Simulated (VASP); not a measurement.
Here is a VASP 6.6.1 calculation.

The input INCAR:

```
SYSTEM = LuSb
ALGO = Normal
EDIFF = 1E-7
ENCUT = 520
GGA = PS
ISIF = 2
ISMEAR = 0
LASPH = .TRUE.
LCHARG = .FALSE.
LREAL = .FALSE.
LWAVE = .FALSE.
NBANDS = 22
NELM = 60
PREC = Accurate
SIGMA = 0.15
```

The input KPOINTS:

```
k-points
0
G
  8 8 8
  0 0 0
```

File POSCAR:

```
LuSb
1.0
    0.0000000000      2.9843083553      2.9843083553
    2.9843083553      0.0000000000      2.9843083553
    2.9843083553      2.9843083553      0.0000000000
Lu Sb
1 1
Direct
    0.0000000000      0.0000000000      0.0000000000
    0.5000000000      0.5000000000      0.5000000000
```

Potentials or basis: VASP PAW PBE potentials, release 64 (Lu, Sb).

The run is started by

```bash
$ cat potpaw_PBE.64/Lu/POTCAR potpaw_PBE.64/Sb/POTCAR > POTCAR
$ mpirun -np 1 vasp_std > vasp.out
```

Q: What does it give for the pressure?

A: 1.3 GPa.

Q: Estimate the band gap on the k mesh.

A: Zero (bands 15 and 16 overlap by 1.63 eV).

Caveat: the PAW data sets were made with another functional, which shifts forces and pressure a little; spin-orbit coupling is left out, which moves the levels of the heavy elements.

Cost: the PBEsol single point behind this (2 atoms in its input) took 75 s on one MPI rank of Intel Xeon 8259CL. The host was shared, so the time is rough.
